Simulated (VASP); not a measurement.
# SnBi3 (R-3m) in VASP: single point with PBEsol

Aim: the single point of SnBi3 with PBEsol.

Program: VASP 6.6.1. These are calculated values, not measurements. Logs are shortened: lines on timing, memory, paths and dates and some standing lists are left out, and cuts for length are marked.

**1. The cell of the first run**

The structure is trigonal, space group R-3m (No. 166). Conventional cell: a = 4.893 Å, b = 4.893 Å, c = 16.898 Å, α = 90.00°, β = 90.00°, γ = 120.00°. Within 4.3 Å of Sn (site symmetry -3m) lie 14 Bi at 3.16 to 4.22 Å. Bi (site symmetry 3m) has 4 Sn at 3.16 to 4.22 Å and 10 Bi at 3.16 to 4.22 Å within 4.3 Å. Bi (site symmetry -3m) has 8 Bi at 3.16 to 4.22 Å and 6 Sn at 3.99 Å within 4.3 Å.

**2. Single point, PBEsol**

The input, INCAR:

```
SYSTEM = SnBi3
  PREC = Accurate
  ENCUT = 520
  EDIFF = 1E-6
  ISMEAR = 0
  SIGMA = 0.15
  LREAL = .FALSE.
  LASPH = .TRUE.
  NELM = 100
  ALGO = Fast
  ISIF = 2
  LWAVE = .FALSE.
  LCHARG = .FALSE.
  GGA = PS
  NBANDS = 38
```

The input, KPOINTS:

```
Automatic mesh
0
G
  12 12 12
  0 0 0
```

The input, POSCAR:

```
SnBi3
1.0
    0.9456333754      4.4052676757      4.4052676757
    4.4052676757      0.9456333754      4.4052676757
    4.4052676757      4.4052676757      0.9456333754
Sn Bi
1 3
Direct
    0.0000000000      0.0000000000      0.0000000000
    0.2500000000      0.2500000000      0.2500000000
    0.7500000000      0.7500000000      0.7500000000
    0.5000000000      0.5000000000      0.5000000000
```

Potentials or basis: VASP PAW PBE potentials, release 64 (Sn_d, Bi_d).

Launch:

```sh
$ cat potpaw_PBE.64/Sn_d/POTCAR potpaw_PBE.64/Bi_d/POTCAR > POTCAR
$ mpirun -np 1 vasp_std > vasp.out
```

OUTCAR:

```text
SYSTEM = SnBi3
   PREC = Accurate
   ENCUT = 520
   EDIFF = 1E-6
   ISMEAR = 0
   LREAL = .FALSE.
   LASPH = .TRUE.
   NELM = 100
   ISIF = 2
   GGA = PS

 ion  position               nearest neighbor table
   1  0.000  0.000  0.000-   3 3.16   3 3.16   3 3.16   2 3.16   2 3.16   2 3.16
   2  0.250  0.250  0.250-   1 3.16   1 3.16   1 3.16   4 3.16   4 3.16   4 3.16
   3  0.750  0.750  0.750-   4 3.16   4 3.16   4 3.16   1 3.16   1 3.16   1 3.16
   4  0.500  0.500  0.500-   2 3.16   2 3.16   2 3.16   3 3.16   3 3.16   3 3.16

  LATTYP: Found a trigonal (rhomboedric) cell.
 ALAT       =     6.3013481946
 COS(alpha) =     0.6985651702

  Lattice vectors:

 A1 = (   0.9456333754,   4.4052676757,   4.4052676757)
 A2 = (   4.4052676757,   0.9456333754,   4.4052676757)
 A3 = (   4.4052676757,   4.4052676757,   0.9456333754)

Analysis of symmetry for initial positions (statically):
=====================================================================
 Subroutine PRICEL returns:
 Original cell was already a primitive cell.

 Routine SETGRP: Setting up the symmetry group for a
 trigonal (rhombohedral) supercell.

 Subroutine GETGRP returns: Found 12 space group operations
 (whereof 12 operations were pure point group operations)
 out of a pool of 12 trial point group operations.

The static configuration has the point symmetry D_3d.

Analysis of symmetry for dynamics (positions and initial velocities):
=====================================================================
 Subroutine PRICEL returns:
 Original cell was already a primitive cell.

 Routine SETGRP: Setting up the symmetry group for a
 trigonal (rhombohedral) supercell.

 Subroutine GETGRP returns: Found 12 space group operations
 (whereof 12 operations were pure point group operations)
 out of a pool of 12 trial point group operations.

The dynamic configuration has the point symmetry D_3d.

 Subroutine INISYM returns: Found 12 space group operations
 (whereof 12 operations are pure point group operations),
 and found     1 'primitive' translations

----------------------------------------------------------------------------------------

                                     Primitive cell

  volume of cell :     116.7723

  direct lattice vectors                    reciprocal lattice vectors
     0.945633375  4.405267676  4.405267676    -0.158532177  0.130515715  0.130515715
     4.405267676  0.945633375  4.405267676     0.130515715 -0.158532177  0.130515715
     4.405267676  4.405267676  0.945633375     0.130515715  0.130515715 -0.158532177

  length of vectors
     6.301348195  6.301348195  6.301348195     0.243312874  0.243312874  0.243312874

  position of ions in fractional coordinates (direct lattice)
     0.000000000  0.000000000  0.000000000
     0.250000000  0.250000000  0.250000000
     0.750000000  0.750000000  0.750000000
     0.500000000  0.500000000  0.500000000

  ion indices of the primitive-cell ions
   primitive index   ion index
                 1           1
                 2           2
                 3           3
                 4           4

----------------------------------------------------------------------------------------

 KPOINTS: Automatic mesh

Automatic generation of k-mesh.
 Grid dimensions read from file:
 generate k-points for:   12   12   12

 Generating k-lattice:

  Cartesian coordinates                     Fractional coordinates (reciprocal lattice)
    -0.013211015  0.010876310  0.010876310     0.083333333  0.000000000  0.000000000
     0.010876310 -0.013211015  0.010876310     0.000000000  0.083333333  0.000000000
     0.010876310  0.010876310 -0.013211015     0.000000000  0.000000000  0.083333333

  Length of vectors
     0.020276073  0.020276073  0.020276073

  Shift w.r.t. Gamma in fractional coordinates (k-lattice)
     0.000000000  0.000000000  0.000000000

 Subroutine IBZKPT returns following result:
 ===========================================

 Found    189 irreducible k-points:

 Following reciprocal coordinates:
            Coordinates               Weight
  0.000000  0.000000  0.000000      1.000000
  0.083333  0.000000 -0.000000      6.000000
  0.166667  0.000000  0.000000      6.000000
  0.250000  0.000000 -0.000000      6.000000
  0.333333 -0.000000  0.000000      6.000000
  0.416667 -0.000000 -0.000000      6.000000
[... 16 lines left out ...]
  0.500000  0.166667 -0.000000     12.000000
 -0.416667  0.166667 -0.000000     12.000000
 [... further k-points ...]
   k-points           NKPTS =    189   k-points in BZ     NKDIM =    189   number of bands    NBANDS=     38
   number of dos      NEDOS =    301   number of ions     NIONS =      4
   total plane-waves  NPLWV = 110592
   dimension x,y,z NGX =    48 NGY =   48 NGZ =   48
   dimension x,y,z NGXF=    96 NGYF=   96 NGZF=   96
   ions per type =               1   3
   NGX,Y,Z   is equivalent  to a cutoff of  12.66, 12.66, 12.66 a.u.
   NGXF,Y,Z  is equivalent  to a cutoff of  25.33, 25.33, 25.33 a.u.
 SYSTEM =  SnBi3
   PREC   = accura    normal or accurate (medium, high low for compatibility)
   ISTART =      0    job   : 0-new  1-cont  2-samecut
   ICHARG =      2    charge: 1-file 2-atom 10-const
   ISPIN  =      1    spin polarized calculation?
   LNONCOLLINEAR =      F non collinear calculations
   LSORBIT =      F    spin-orbit coupling
   LASPH  =      T    aspherical Exc in radial PAW
   ENCUT  =  520.0 eV  38.22 Ry    6.18 a.u.  11.72 11.72 11.72*2*pi/ulx,y,z
   NELM   =    100;   NELMIN=  2; NELMDL= -5     # of ELM steps
   EDIFF  = 0.1E-05   stopping-criterion for ELM
   LREAL  =      F    real-space projection
   EDIFFG = 0.1E-04   stopping-criterion for IOM
   NSW    =      0    number of steps for IOM
   IBRION =     -1    ionic relax: 0-MD 1-quasi-New 2-CG
   NFREE  =      0    steps in history (QN), initial steepest desc. (CG)
   ISIF   =      2    stress and relaxation
   ISYM   =      2    0-nonsym 1-usesym 2-fastsym
   POTIM  = 0.5000    time-step for ionic-motion
   TEBEG  =    0.0;   TEEND  =   0.0 temperature during run
   PSTRESS=    0.0 pullay stress
   NELECT =      59.0000    total number of electrons
   NUPDOWN=      -1.0000    fix difference up-down
   EMIN   =  10.00;   EMAX   =-10.00  energy-range for DOS
   EFERMI =   0.00;   METHOD = LEGACY
   ISMEAR =     0;   SIGMA  =   0.15  broadening in eV -4-tet -1-fermi 0-gaus
   EFERMI_NEDOS =   21; number of points for ismear=-14 and -15
   IALGO  =     68    algorithm
   IMIX   =      4    mixing-type and parameters
     AMIX     =   0.40;   BMIX     =  1.00
     AMIX_MAG =   1.60;   BMIX_MAG =  1.00
  volume/ion in A,a.u.               =      29.19       197.00
  Fermi-wavevector in a.u.,A,eV,Ry     =   1.303904  2.464021 23.132156  1.700166
  Thomas-Fermi vector in A             =   2.434875
   LORBIT       =      0    0 simple, 1 ext, 2 COOP (PROOUT), +10 PAW based schemes
   GGA     = PS    functional components
   LHFCALC =     F    Hartree Fock is set to
   AEXX    =    0.0000 exact exchange contribution
   IVDW    =     0    specifies the selected vdW correction
   LEPSILON=     F    determine dielectric tensor
   LRPA    =     F    only Hartree local field effects (RPA)
 non-spin polarized calculation
 RMM-DIIS sequential band-by-band and
 Gauss-broadening in eV      SIGMA  =   0.15
  energy-cutoff  :      520.00
  volume of cell :      116.77
 maximum number of plane-waves:      3170
   NGX = 23   NGY = 23   NGZ = 23

 number of electron      59.0000002 magnetization

 Free energy of the ion-electron system (eV)
  ---------------------------------------------------
  ext. energy  EPLUGINS =         0.00000000
  ---------------------------------------------------
  free energy    TOTEN  =       -16.67173290 eV

  energy without entropy =      -16.64498895  energy(sigma->0) =      -16.65836093

 E-fermi :   8.0357     XC(G=0): -10.5445

 val. band max:        8.0345659570   @ k =   0.1667   0.0833   0.0000
 cond. band min:       8.0364278260   @ k =  -0.0833   0.1667   0.0833
 fundamental gap:      0.0018618689
 Fermi energy:         8.0356615768

 k-point     1 :       0.0000    0.0000    0.0000
  band No.  band energies     occupation
      1     -14.9271      2.00000
      2     -14.9271      2.00000
      3     -14.8154      2.00000
      4     -14.8154      2.00000
      5     -14.7499      2.00000
      6     -14.6829      2.00000
[... 30 lines left out ...]
     37      13.2794      0.00000
     38      13.2795      0.00000

 k-point     2 :       0.0833    0.0000   -0.0000
  band No.  band energies     occupation
      1     -14.9269      2.00000
      2     -14.9221      2.00000
      3     -14.8140      2.00000
      4     -14.8120      2.00000
      5     -14.7532      2.00000
      6     -14.6833      2.00000
[... 30 lines left out ...]
     37      12.8887      0.00000
     38      13.2939      0.00000

 k-point     3 :       0.1667    0.0000    0.0000
  band No.  band energies     occupation
      1     -14.9264      2.00000
      2     -14.9087      2.00000
      3     -14.8102      2.00000
      4     -14.8026      2.00000
      5     -14.7617      2.00000
      6     -14.6838      2.00000
[... 30 lines left out ...]
     37      13.3273      0.00000
     38      13.3304      0.00000

 k-point     4 :       0.2500    0.0000   -0.0000
  band No.  band energies     occupation
      1     -14.9258      2.00000
      2     -14.8905      2.00000
      3     -14.8052      2.00000
      4     -14.7885      2.00000
      5     -14.7709      2.00000
      6     -14.6840      2.00000
[... 30 lines left out ...]
     37      13.8213      0.00000
     38      14.3223      0.00000
[... 703 lines left out ...]
      4     -14.7862      2.00000
      5     -14.7700      2.00000
      6     -14.6751      2.00000
[... 30 lines left out ...]
     37      14.1969      0.00000
     38      14.6354      0.00000

 k-point    23 :       0.5000    0.1667   -0.0000
  band No.  band energies     occupation
      1     -14.9151      2.00000
      2     -14.8605      2.00000
      3     -14.7939      2.00000
      4     -14.7843      2.00000
      5     -14.7609      2.00000
      6     -14.6769      2.00000
[... 30 lines left out ...]
     37      13.9520      0.00000
     38      15.2349      0.00000

 k-point    24 :      -0.4167    0.1667   -0.0000
  band No.  band energies     occupation
      1     -14.9140      2.00000
      2     -14.8565      2.00000
      3     -14.7946      2.00000
      4     -14.7819      2.00000
      5     -14.7571      2.00000
      6     -14.6751      2.00000
[... 30 lines left out ...]
     37      14.0157      0.00000
     38      15.5423      0.00000

 [... further k-points ...]

------------------------ aborting loop because EDIFF is reached ----------------------------------------

  FORCE on cell =-STRESS in cart. coord.  units (eV):
  Direction    XX          YY          ZZ          XY          YZ          ZX
  --------------------------------------------------------------------------------------
  -------------------------------------------------------------------------------------
  Total        2.4729520      2.4729520      2.4729520      0.4484546      0.4484546      0.4484546
  in kB       33.9302131     33.9302131     33.9302131      6.1530351      6.1530351      6.1530351
  external PRESSURE =      33.9302131 kB  Pullay stress =       0.0000000 kB

 VOLUME and BASIS-vectors are now :
 -----------------------------------------------------------------------------
  energy-cutoff  :      520.00
  volume of cell :      116.77
      direct lattice vectors                 reciprocal lattice vectors
     0.945633375  4.405267676  4.405267676    -0.158532177  0.130515715  0.130515715
     4.405267676  0.945633375  4.405267676     0.130515715 -0.158532177  0.130515715
     4.405267676  4.405267676  0.945633375     0.130515715  0.130515715 -0.158532177

 POSITION                                       TOTAL-FORCE (eV/Angst)
 -----------------------------------------------------------------------------------
      0.00000      0.00000      0.00000         0.000000      0.000000      0.000000
      2.43904      2.43904      2.43904         0.183753      0.183753      0.183753
      7.31713      7.31713      7.31713        -0.183753     -0.183753     -0.183753
      4.87808      4.87808      4.87808         0.000000      0.000000      0.000000
 -----------------------------------------------------------------------------------
    total drift:                               -0.000000      0.000000      0.000000

  FREE ENERGIE OF THE ION-ELECTRON SYSTEM (eV)
  ---------------------------------------------------
  free  energy   TOTEN  =       -16.6717329032 eV

  energy  without entropy=      -16.6449889513  energy(sigma->0) =      -16.65836093
```

Wall time 12 min (1 thread of AMD EPYC 9R45 (Zen 5), shared host); peak memory 0.78 GiB.

Results:

| Quantity | Value |
| --- | --- |
| Free energy | -16.6717 eV |
| Pressure | 3.4 GPa |
| Largest force | 0.318 eV/Å |
| Band gap on the k mesh | zero (an odd number of electrons rules out a gap without spin polarisation) |

Forces in eV/Å, atoms in the order of the input:
```
Sn   0.000  0.000  0.000
Bi   0.184  0.184  0.184
Bi  -0.184 -0.184 -0.184
Bi   0.000  0.000  0.000
```

Stress tensor (GPa, compression positive):
```
3.39 0.62 0.62
0.62 3.39 0.62
0.62 0.62 3.39
```

Caveat: the cell stands under pressure; the PAW data sets were made with another functional, which shifts forces and pressure a little; spin-orbit coupling is left out, which moves the levels of the heavy elements.
